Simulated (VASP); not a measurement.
# TlAgTe2 (I-4m2) in VASP: single point with r2SCAN

Aim: the single point of TlAgTe2 with r2SCAN.

All numbers are computed with VASP 6.6.1; they aren't measurements. Logs are shortened: lines on timing, memory, paths and dates and some standing lists are left out, and cuts for length are marked.

### 1 The structure

The structure is tetragonal, space group I-4m2 (No. 119). The conventional cell has a = 3.920 Å, b = 3.920 Å, c = 15.220 Å, α = 90.00°, β = 90.00°, γ = 90.00°. Around Tl (site symmetry -4m2) lie 8 Te at 3.41 Å and 4 Tl at 3.92 Å. Ag (site symmetry -4m2) is surrounded by 4 Te at 2.67 Å. Te (site symmetry 2mm) is surrounded by 2 Ag at 2.67 Å.

### 2 Single point, r2SCAN

The input, POSCAR:

```
TlAgTe2
1.0
   -1.9600000000      1.9600000000      7.6100000000
    1.9600000000     -1.9600000000      7.6100000000
    1.9600000000      1.9600000000     -7.6100000000
Tl Ag Te
1 1 2
Direct
    0.0000000000      0.0000000000      0.0000000000
    0.7500000000      0.2500000000      0.5000000000
    0.3690000000      0.3690000000      0.0000000000
    0.6310000000      0.6310000000      0.0000000000
```

The input, INCAR.step1:

```
  PREC = Accurate
  ENCUT = 520
  ISMEAR = 0
  SIGMA = 0.1
  LREAL = False
  LASPH = True
  NELM = 60
  NBANDS = 26
  GGA = PE
  ALGO = Normal
  EDIFF = 1E-4
  LWAVE = True
  LCHARG = False
```

The input, INCAR.step2:

```
  PREC = Accurate
  ENCUT = 520
  EDIFF = 1E-6
  ISMEAR = 0
  SIGMA = 0.1
  LREAL = False
  LASPH = True
  NELM = 60
  ALGO = Normal
  ISIF = 2
  LWAVE = False
  LCHARG = True
  METAGGA = R2SCAN
  LMIXTAU = True
  LELF = True
  LVHAR = True
  NBANDS = 26
  ISTART = 1
```

The input, KPOINTS:

```
Automatic mesh
0
Gamma
  6 6 6
```

Potentials or basis: VASP PAW PBE potentials, release 64 (Tl_d, Ag, Te).

The run is started by

```bash
cat potpaw_PBE.64/Tl_d/POTCAR potpaw_PBE.64/Ag/POTCAR potpaw_PBE.64/Te/POTCAR > POTCAR
cp INCAR.step1 INCAR
mpirun -np 1 vasp_std > vasp.out
cp INCAR.step2 INCAR
mpirun -np 1 vasp_std > vasp.out
```

OUTCAR:

```text
PREC = Accurate
   ENCUT = 520
   EDIFF = 1E-6
   ISMEAR = 0
   LREAL = False
   LASPH = True
   NELM = 60
   ISIF = 2
   METAGGA = R2SCAN
   ISTART = 1

 ion  position               nearest neighbor table
   1  0.000  0.000  0.000-   4 3.41   4 3.41   4 3.41   3 3.41   4 3.41   3 3.41   3 3.41   3 3.41

   2  0.750  0.250  0.500-   3 2.67   4 2.67   3 2.67   4 2.67
   3  0.369  0.369  0.000-   2 2.67   2 2.67   1 3.41   1 3.41   1 3.41   1 3.41
   4  0.631  0.631  0.000-   2 2.67   2 2.67   1 3.41   1 3.41   1 3.41   1 3.41

  LATTYP: Found a body centered tetragonal cell.
 ALAT       =     3.9200000000
 C/A-ratio  =     3.8826530612

  Lattice vectors:

 A1 = (  -1.9600000000,   1.9600000000,   7.6100000000)
 A2 = (   1.9600000000,  -1.9600000000,   7.6100000000)
 A3 = (   1.9600000000,   1.9600000000,  -7.6100000000)

Analysis of symmetry for initial positions (statically):
=====================================================================
 Subroutine PRICEL returns:
 Original cell was already a primitive cell.

 Routine SETGRP: Setting up the symmetry group for a
 body centered tetragonal supercell.

 Subroutine GETGRP returns: Found  8 space group operations
 (whereof  8 operations were pure point group operations)
 out of a pool of 16 trial point group operations.

The static configuration has the point symmetry D_2d.

Analysis of symmetry for dynamics (positions and initial velocities):
=====================================================================
 Subroutine PRICEL returns:
 Original cell was already a primitive cell.

 Routine SETGRP: Setting up the symmetry group for a
 body centered tetragonal supercell.

 Subroutine GETGRP returns: Found  8 space group operations
 (whereof  8 operations were pure point group operations)
 out of a pool of 16 trial point group operations.

The dynamic configuration has the point symmetry D_2d.

 Subroutine INISYM returns: Found  8 space group operations
 (whereof  8 operations are pure point group operations),
 and found     1 'primitive' translations

----------------------------------------------------------------------------------------

                                     Primitive cell

  volume of cell :     116.9383

  direct lattice vectors                    reciprocal lattice vectors
    -1.960000000  1.960000000  7.610000000     0.000000000  0.255102041  0.065703022
     1.960000000 -1.960000000  7.610000000     0.255102041  0.000000000  0.065703022
     1.960000000  1.960000000 -7.610000000     0.255102041  0.255102041  0.000000000

  length of vectors
     8.099092542  8.099092542  8.099092542     0.263427292  0.263427292  0.360768766

  position of ions in fractional coordinates (direct lattice)
     0.000000000  0.000000000  0.000000000
     0.750000000  0.250000000  0.500000000
     0.369000000  0.369000000  0.000000000
     0.631000000  0.631000000  0.000000000

  ion indices of the primitive-cell ions
   primitive index   ion index
                 1           1
                 2           2
                 3           3
                 4           4

----------------------------------------------------------------------------------------

 KPOINTS: Automatic mesh

Automatic generation of k-mesh.
 Grid dimensions read from file:
 generate k-points for:    6    6    6

 Generating k-lattice:

  Cartesian coordinates                     Fractional coordinates (reciprocal lattice)
     0.000000000  0.042517007  0.010950504     0.166666667  0.000000000 -0.000000000
     0.042517007  0.000000000  0.010950504     0.000000000  0.166666667 -0.000000000
     0.042517007  0.042517007  0.000000000     0.000000000  0.000000000  0.166666667

  Length of vectors
     0.043904549  0.043904549  0.060128128

  Shift w.r.t. Gamma in fractional coordinates (k-lattice)
     0.000000000  0.000000000  0.000000000

 Subroutine IBZKPT returns following result:
 ===========================================

 Found     30 irreducible k-points:

 Following reciprocal coordinates:
            Coordinates               Weight
  0.000000  0.000000  0.000000      1.000000
  0.166667  0.000000  0.000000      8.000000
  0.333333  0.000000 -0.000000      8.000000
  0.500000  0.000000 -0.000000      4.000000
  0.166667  0.166667  0.000000      8.000000
  0.333333  0.166667 -0.000000     16.000000
[... 16 lines left out ...]
 -0.333333 -0.333333  0.166667      8.000000
 -0.166667 -0.333333  0.166667      8.000000
 [... further k-points ...]
   k-points           NKPTS =     30   k-points in BZ     NKDIM =     30   number of bands    NBANDS=     26
   number of dos      NEDOS =    301   number of ions     NIONS =      4
   total plane-waves  NPLWV = 216000
   dimension x,y,z NGX =    60 NGY =   60 NGZ =   60
   dimension x,y,z NGXF=   120 NGYF=  120 NGZF=  120
   ions per type =               1   1   2
   NGX,Y,Z   is equivalent  to a cutoff of  12.32, 12.32, 12.32 a.u.
   NGXF,Y,Z  is equivalent  to a cutoff of  24.63, 24.63, 24.63 a.u.
 SYSTEM =  unknown system
   PREC   = accura    normal or accurate (medium, high low for compatibility)
   ISTART =      1    job   : 0-new  1-cont  2-samecut
   ICHARG =      0    charge: 1-file 2-atom 10-const
   ISPIN  =      1    spin polarized calculation?
   LNONCOLLINEAR =      F non collinear calculations
   LSORBIT =      F    spin-orbit coupling
   LASPH  =      T    aspherical Exc in radial PAW
   ENCUT  =  520.0 eV  38.22 Ry    6.18 a.u.  15.06 15.06 15.06*2*pi/ulx,y,z
   NELM   =     60;   NELMIN=  2; NELMDL=  0     # of ELM steps
   EDIFF  = 0.1E-05   stopping-criterion for ELM
   LREAL  =      F    real-space projection
   EDIFFG = 0.1E-04   stopping-criterion for IOM
   NSW    =      0    number of steps for IOM
   IBRION =     -1    ionic relax: 0-MD 1-quasi-New 2-CG
   NFREE  =      0    steps in history (QN), initial steepest desc. (CG)
   ISIF   =      2    stress and relaxation
   ISYM   =      2    0-nonsym 1-usesym 2-fastsym
   POTIM  = 0.5000    time-step for ionic-motion
   TEBEG  =    0.0;   TEEND  =   0.0 temperature during run
   PSTRESS=    0.0 pullay stress
   NELECT =      36.0000    total number of electrons
   NUPDOWN=      -1.0000    fix difference up-down
   EMIN   =  10.00;   EMAX   =-10.00  energy-range for DOS
   EFERMI =   0.00;   METHOD = LEGACY
   ISMEAR =     0;   SIGMA  =   0.10  broadening in eV -4-tet -1-fermi 0-gaus
   EFERMI_NEDOS =   21; number of points for ismear=-14 and -15
   IALGO  =     38    algorithm
   IMIX   =      4    mixing-type and parameters
     AMIX     =   0.40;   BMIX     =  1.00
     AMIX_MAG =   1.60;   BMIX_MAG =  1.00
  volume/ion in A,a.u.               =      29.23       197.28
  Fermi-wavevector in a.u.,A,eV,Ry     =   1.105410  2.088922 16.625385  1.221931
  Thomas-Fermi vector in A             =   2.241897
   LORBIT       =      0    0 simple, 1 ext, 2 COOP (PROOUT), +10 PAW based schemes
   METAGGA = R2SCAN    functional components
   LHFCALC =     F    Hartree Fock is set to
   AEXX    =    0.0000 exact exchange contribution
   IVDW    =     0    specifies the selected vdW correction
   LEPSILON=     F    determine dielectric tensor
   LRPA    =     F    only Hartree local field effects (RPA)
 non-spin polarized calculation
 Gauss-broadening in eV      SIGMA  =   0.10
  energy-cutoff  :      520.00
  volume of cell :      116.94
 maximum number of plane-waves:      3197
   NGX = 31   NGY = 31   NGZ = 31

 number of electron      35.9999999 magnetization

 Free energy of the ion-electron system (eV)
  ---------------------------------------------------
  ext. energy  EPLUGINS =         0.00000000
  ---------------------------------------------------
  free energy    TOTEN  =      -125.36981705 eV

  energy without entropy =     -125.35722036  energy(sigma->0) =     -125.36351870

 E-fermi :   5.3969     XC(G=0): -10.1840

 val. band max:        5.3730084302   @ k =   0.5000   0.0000  -0.0000
 cond. band min:       5.4153602510   @ k =  -0.1667   0.1667   0.0000
 fundamental gap:      0.0423518209
 Fermi energy:         5.3969152194

 k-point     1 :       0.0000    0.0000    0.0000
  band No.  band energies     occupation
      1      -6.7576      2.00000
      2      -6.0633      2.00000
      3      -5.9656      2.00000
      4      -5.9039      2.00000
      5      -5.9039      2.00000
      6      -5.8881      2.00000
[... 18 lines left out ...]
     25      12.0507      0.00000
     26      12.3290      0.00000

 k-point     2 :       0.1667    0.0000    0.0000
  band No.  band energies     occupation
      1      -6.5712      2.00000
      2      -6.1405      2.00000
      3      -6.0362      2.00000
      4      -5.9450      2.00000
      5      -5.8997      2.00000
      6      -5.8911      2.00000
[... 18 lines left out ...]
     25      12.4888      0.00000
     26      13.0990      0.00000

 k-point     3 :       0.3333    0.0000   -0.0000
  band No.  band energies     occupation
      1      -6.3163      2.00000
      2      -6.0933      2.00000
      3      -6.0019      2.00000
      4      -5.9272      2.00000
      5      -5.8914      2.00000
      6      -5.8824      2.00000
[... 18 lines left out ...]
     25      12.9962      0.00000
     26      13.7073      0.00000

 k-point     4 :       0.5000    0.0000   -0.0000
  band No.  band energies     occupation
      1      -6.3549      2.00000
      2      -5.9981      2.00000
      3      -5.9450      2.00000
      4      -5.8872      2.00000
      5      -5.8493      2.00000
      6      -5.8065      2.00000
[... 18 lines left out ...]
     25      12.6579      0.00000
     26      13.5868      0.00000
[... 496 lines left out ...]
      1      -6.3495      2.00000
      2      -6.0215      2.00000
      3      -5.9730      2.00000
      4      -5.9271      2.00000
      5      -5.8915      2.00000
      6      -5.8827      2.00000
[... 18 lines left out ...]
     25      12.9956      0.00000
     26      13.6015      0.00000

 k-point    23 :      -0.3333   -0.3333    0.1667
  band No.  band energies     occupation
      1      -6.3484      2.00000
      2      -6.1744      2.00000
      3      -6.0007      2.00000
      4      -5.9319      2.00000
      5      -5.9241      2.00000
      6      -5.8624      2.00000
[... 18 lines left out ...]
     25      13.0713      0.00000
     26      13.4818      0.00000

 k-point    24 :      -0.1667   -0.3333    0.1667
  band No.  band energies     occupation
      1      -6.4992      2.00000
      2      -6.1681      2.00000
      3      -6.0358      2.00000
      4      -5.9439      2.00000
      5      -5.8998      2.00000
      6      -5.8911      2.00000
[... 18 lines left out ...]
     25      12.3963      0.00000
     26      13.0655      0.00000

 [... further k-points ...]
[... 5 lines left out ...]
  --------------------------------------------------------------------------------------
  -------------------------------------------------------------------------------------
  Total        0.9397212      0.9397212      3.4891186      0.0000000      0.0000000     -0.0000000
  in kB       12.8751660     12.8751660     47.8045814      0.0000000      0.0000000     -0.0000000
  external PRESSURE =      24.5183044 kB  Pullay stress =       0.0000000 kB

 VOLUME and BASIS-vectors are now :
 -----------------------------------------------------------------------------
  energy-cutoff  :      520.00
  volume of cell :      116.94
      direct lattice vectors                 reciprocal lattice vectors
    -1.960000000  1.960000000  7.610000000     0.000000000  0.255102041  0.065703022
     1.960000000 -1.960000000  7.610000000     0.255102041  0.000000000  0.065703022
     1.960000000  1.960000000 -7.610000000     0.255102041  0.255102041  0.000000000

 POSITION                                       TOTAL-FORCE (eV/Angst)
 -----------------------------------------------------------------------------------
      0.00000      0.00000      0.00000         0.000000     -0.000000     -0.000000
      0.00000      1.96000      3.80500         0.000000     -0.000000     -0.000000
      0.00000      0.00000      5.61618        -0.000000      0.000000      0.290268
      0.00000      0.00000      9.60382        -0.000000      0.000000     -0.290268
 -----------------------------------------------------------------------------------
    total drift:                                0.000000     -0.000000      0.000000

  FREE ENERGIE OF THE ION-ELECTRON SYSTEM (eV)
  ---------------------------------------------------
  free  energy   TOTEN  =      -125.3698170463 eV

  energy  without entropy=     -125.3572203618  energy(sigma->0) =     -125.36351870
```

Run time: 6.9 min. Hardware: 1 thread of Intel Xeon 6975P-C (Granite Rapids), shared host; peak memory 0.6 GiB.

What came out:

```yaml
Free_energy: -125.3698 eV
Pressure: 2.5 GPa
Largest_force: 0.290 eV/Å
Band_gap_on_the_k_mesh: none (metal or under the smearing width)
```

Forces in eV/Å, atoms in the order of the input:
```
Tl   0.000  0.000  0.000
Ag   0.000  0.000  0.000
Te   0.000  0.000  0.290
Te   0.000  0.000 -0.290
```

Caveat: the k mesh is coarse (spacing up to 0.38 Å⁻¹), so the values aren't converged; the PAW data sets were made with another functional, which shifts forces and pressure a little.
